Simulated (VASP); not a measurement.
# Si4PtW2 in VASP: single point with PBEsol

Aim: the single point of Si4PtW2 with PBEsol.

Everything below comes from runs of VASP 6.6.1. Logs are shortened: lines on timing, memory, paths and dates and some standing lists are left out, and cuts for length are marked.

## (1) The cell of the first run

The cell holds a slab with vacuum, 7 atoms: a = 3.202 Å, b = 3.202 Å, c = 25.495 Å, α = 90.00°, β = 90.00°, γ = 90.00°.

## (2) Single point, PBEsol

Contents of INCAR:

```
SYSTEM = Si4PtW2
  PREC = Accurate
  ENCUT = 520
  EDIFF = 1E-6
  ISMEAR = 0
  SIGMA = 0.1
  LREAL = .FALSE.
  LASPH = .TRUE.
  NELM = 100
  ALGO = Normal
  ISIF = 2
  LWAVE = .FALSE.
  LCHARG = .TRUE.
  LDIPOL = .TRUE.
  IDIPOL = 3
  DIPOL = 0.5 0.5 0.487
  GGA = PS
  LELF = .TRUE.
  LVHAR = .TRUE.
  LVACPOTAV = .TRUE.
  NBANDS = 36
```

Contents of KPOINTS:

```
Automatic mesh
0
G
  9 9 1
  0 0 0
```

Contents of POSCAR:

```
Si4PtW2
1.0
    3.2024995621      0.0000000000      0.0000000000
    0.0000000000      3.2024995621      0.0000000000
    0.0000000000      0.0000000000     25.4948902205
Si W Pt
4 2 1
Direct
    0.0000000000      0.0000000000      0.3334001412
    0.0000000000      0.0000000000      0.4348723945
    0.5000000000      0.5000000000      0.4847529035
    0.5000000000      0.5000000000      0.5860602489
    0.5000000000      0.5000000000      0.3841362679
    0.0000000000      0.0000000000      0.5348980897
    0.0000000000      0.5000000000      0.6489620154
```

Potentials or basis: VASP PAW PBE potentials, release 64 (Si, W_sv, Pt).

On the command line:

```
cat potpaw_PBE.64/Si/POTCAR potpaw_PBE.64/W_sv/POTCAR potpaw_PBE.64/Pt/POTCAR > POTCAR
mpirun -np 1 vasp_std > vasp.out
```

OUTCAR:

```text
SYSTEM = Si4PtW2
   PREC = Accurate
   ENCUT = 520
   EDIFF = 1E-6
   ISMEAR = 0
   LREAL = .FALSE.
   LASPH = .TRUE.
   NELM = 100
   ISIF = 2
   GGA = PS

 ion  position               nearest neighbor table
   1  0.000  0.000  0.333-   2 2.59   5 2.61   5 2.61   5 2.61   5 2.61
   2  0.000  0.000  0.435-   6 2.55   1 2.59   3 2.60   3 2.60   3 2.60   3 2.60   5 2.61   5 2.61
                             5 2.61   5 2.61
   3  0.500  0.500  0.485-   5 2.57   4 2.58   2 2.60   2 2.60   2 2.60   2 2.60   6 2.60   6 2.60
                             6 2.60   6 2.60
   4  0.500  0.500  0.586-   7 2.27   7 2.27   3 2.58   6 2.61   6 2.61   6 2.61   6 2.61
   5  0.500  0.500  0.384-   3 2.57   2 2.61   2 2.61   2 2.61   2 2.61   1 2.61   1 2.61   1 2.61
                             1 2.61
   6  0.000  0.000  0.535-   2 2.55   3 2.60   3 2.60   3 2.60   3 2.60   4 2.61   4 2.61   4 2.61
                             4 2.61   7 3.32   7 3.32
   7  0.000  0.500  0.649-   4 2.27   4 2.27   6 3.32   6 3.32

  LATTYP: Found a simple tetragonal cell.
 ALAT       =     3.2024995621
 C/A-ratio  =     7.9609348030

  Lattice vectors:

 A1 = (   3.2024995621,   0.0000000000,   0.0000000000)
 A2 = (   0.0000000000,   3.2024995621,   0.0000000000)
 A3 = (   0.0000000000,   0.0000000000,  25.4948902205)

Analysis of symmetry for initial positions (statically):
=====================================================================
 Subroutine PRICEL returns:
 Original cell was already a primitive cell.

 Routine SETGRP: Setting up the symmetry group for a
 simple tetragonal supercell.

 Subroutine GETGRP returns: Found  4 space group operations
 (whereof  4 operations were pure point group operations)
 out of a pool of 16 trial point group operations.

The static configuration has the point symmetry C_2v.

Analysis of symmetry for dynamics (positions and initial velocities):
=====================================================================
 Subroutine PRICEL returns:
 Original cell was already a primitive cell.

 Routine SETGRP: Setting up the symmetry group for a
 simple tetragonal supercell.

 Subroutine GETGRP returns: Found  4 space group operations
 (whereof  4 operations were pure point group operations)
 out of a pool of 16 trial point group operations.

The dynamic configuration has the point symmetry C_2v.

 Subroutine INISYM returns: Found  4 space group operations
 (whereof  4 operations are pure point group operations),
 and found     1 'primitive' translations

----------------------------------------------------------------------------------------

                                     Primitive cell
[... 113 lines left out ...]
   EMIN   =  10.00;   EMAX   =-10.00  energy-range for DOS
   EFERMI =   0.00;   METHOD = LEGACY
   ISMEAR =     0;   SIGMA  =   0.10  broadening in eV -4-tet -1-fermi 0-gaus
   EFERMI_NEDOS =   21; number of points for ismear=-14 and -15
   IALGO  =     38    algorithm
   IMIX   =      4    mixing-type and parameters
     AMIX     =   0.40;   BMIX     =  1.00
     AMIX_MAG =   1.60;   BMIX_MAG =  1.00
  volume/ion in A,a.u.               =      37.35       252.07
  Fermi-wavevector in a.u.,A,eV,Ry     =   0.967674  1.828638 12.740395  0.936393
  Thomas-Fermi vector in A             =   2.097579
   LORBIT       =      0    0 simple, 1 ext, 2 COOP (PROOUT), +10 PAW based schemes
   GGA     = PS    functional components
   LHFCALC =     F    Hartree Fock is set to
   AEXX    =    0.0000 exact exchange contribution
   IVDW    =     0    specifies the selected vdW correction
   LEPSILON=     F    determine dielectric tensor
   LRPA    =     F    only Hartree local field effects (RPA)
 non-spin polarized calculation
 Gauss-broadening in eV      SIGMA  =   0.10
  energy-cutoff  :      520.00
  volume of cell :      261.48
 maximum number of plane-waves:      7115
   NGX = 11   NGY = 11   NGZ = 95

 dipolmoment           0.000000      0.000000     -0.008717 electrons x Angstroem

 number of electron      54.0000000 magnetization

 dipolmoment           0.000000      0.000000      0.031705 electrons x Angstroem

 Free energy of the ion-electron system (eV)
  ---------------------------------------------------
  ext. energy  EPLUGINS =         0.00000000
  ---------------------------------------------------
  free energy    TOTEN  =       -57.03364227 eV

  energy without entropy =      -57.01609919  energy(sigma->0) =      -57.02487073

 E-fermi :   1.2047     XC(G=0):  -5.5378

 val. band max:        1.2000531440   @ k =   0.0000   0.4444   0.0000
 cond. band min:       1.2143009318   @ k =   0.1111   0.1111   0.0000
 fundamental gap:      0.0142477878
 Fermi energy:         1.2046548242

 k-point     1 :       0.0000    0.0000    0.0000
  band No.  band energies     occupation
      1     -72.5006      2.00000
      2     -72.4727      2.00000
      3     -36.8047      2.00000
      4     -36.7387      2.00000
      5     -36.7156      2.00000
      6     -36.7096      2.00000
[... 925 lines left out ...]
     35       5.1427      0.00000
     36       5.8739      0.00000

 [... further k-points ...]

------------------------ aborting loop because EDIFF is reached ----------------------------------------

  FORCE on cell =-STRESS in cart. coord.  units (eV):
  Direction    XX          YY          ZZ          XY          YZ          ZX
  --------------------------------------------------------------------------------------
  -------------------------------------------------------------------------------------
  Total       -1.6205007     -4.8752268     -0.5091118      0.0000000      0.0000000      0.0000000
  in kB       -9.9295256    -29.8726745     -3.1195538      0.0000000      0.0000000      0.0000000
  external PRESSURE =     -14.3072513 kB  Pullay stress =       0.0000000 kB

 VOLUME and BASIS-vectors are now :
 -----------------------------------------------------------------------------
  energy-cutoff  :      520.00
  volume of cell :      261.48
      direct lattice vectors                 reciprocal lattice vectors
     3.202499562  0.000000000  0.000000000     0.312256093  0.000000000  0.000000000
     0.000000000  3.202499562  0.000000000     0.000000000  0.312256093  0.000000000
     0.000000000  0.000000000 25.494890221     0.000000000  0.000000000  0.039223546

 POSITION                                       TOTAL-FORCE (eV/Angst)
 -----------------------------------------------------------------------------------
      0.00000      0.00000      8.50000         0.000000      0.000000      0.244268
      0.00000      0.00000     11.08702         0.000000      0.000000     -0.261177
      1.60125      1.60125     12.35872         0.000000      0.000000     -0.006128
      1.60125      1.60125     14.94154         0.000000      0.000000     -0.038386
      1.60125      1.60125      9.79351         0.000000      0.000000      0.001818
      0.00000      0.00000     13.63717         0.000000      0.000000      0.002976
      0.00000      1.60125     16.54522         0.000000      0.000000      0.056628
 -----------------------------------------------------------------------------------
    total drift:                                0.000000      0.000000      0.000168

  FREE ENERGIE OF THE ION-ELECTRON SYSTEM (eV)
  ---------------------------------------------------
  free  energy   TOTEN  =       -57.0336422661 eV

  energy  without entropy=      -57.0160991860  energy(sigma->0) =      -57.02487073

 vacuum level on the upper side and lower side of the slab         6.337         5.778
```

OSZICAR:

```text
N       E                     dE             d eps       ncg     rms          rms(c)
DAV:   1     0.414936974180E+03    0.41494E+03   -0.28220E+04  2160   0.129E+03
DAV:   2    -0.374470502901E+02   -0.45238E+03   -0.43854E+03  2148   0.323E+02
DAV:   3    -0.599643393836E+02   -0.22517E+02   -0.21944E+02  2204   0.696E+01
[... 27 lines left out ...]
DAV:  31    -0.570336317206E+02   -0.13628E-04   -0.25225E-06  1668   0.529E-03    0.410E-03
DAV:  32    -0.570336372604E+02   -0.55398E-05   -0.65532E-07  1472   0.300E-03    0.190E-03
DAV:  33    -0.570336395398E+02   -0.22794E-05   -0.12218E-07  1344   0.120E-03    0.126E-03
DAV:  34    -0.570336415484E+02   -0.20085E-05   -0.10436E-07  1300   0.119E-03    0.132E-03
DAV:  35    -0.570336422661E+02   -0.71776E-06   -0.71141E-08  1220   0.117E-03
   1 F= -.57033642E+02 E0= -.57024871E+02  d E =-.175431E-01
```

stdout:

```text
POSCAR found type information on POSCAR SiW Pt
 POSCAR found :  3 types and       7 ions
 scaLAPACK will be used
 -----------------------------------------------------------------------------
|                                                                             |
[... 23 lines left out ...]
|     field-free region was found. Please increase the size of  your cell     |
|     in the dimension of the dipole correction to obtain accurate            |
|     workfunction values.                                                    |
|                                                                             |
 -----------------------------------------------------------------------------
```

Wall time 4.9 min (1 thread of AMD EPYC 9R45 (Zen 5), shared host); peak memory 0.45 GiB.

Results:

| Item | Value |
| --- | --- |
| Free energy | -57.0336 eV |
| Largest force | 0.261 eV/Å |
| Band gap on the k mesh | zero (bands 27 and 28 overlap by 0.92 eV) |

Forces on the atoms (eV/Å):
```
Si   0.000  0.000  0.244
Si   0.000  0.000 -0.261
Si   0.000  0.000 -0.006
Si   0.000  0.000 -0.038
W    0.000  0.000  0.002
W    0.000  0.000  0.003
Pt   0.000  0.000  0.057
```

Levels at points of the mesh, in eV from the Fermi level:
```
           k point  band 23  band 24  band 25  band 26  band 27  band 28  band 29  band 30  band 31  band 32
(0.00, 0.00, 0.00)    -1.51    -1.16    -0.48    -0.44     0.81     0.85     0.96     1.21     1.28     2.51
```

Caveat: the PAW data sets were made with another functional, which shifts forces and pressure a little; spin-orbit coupling is left out, which moves the levels of the heavy elements.
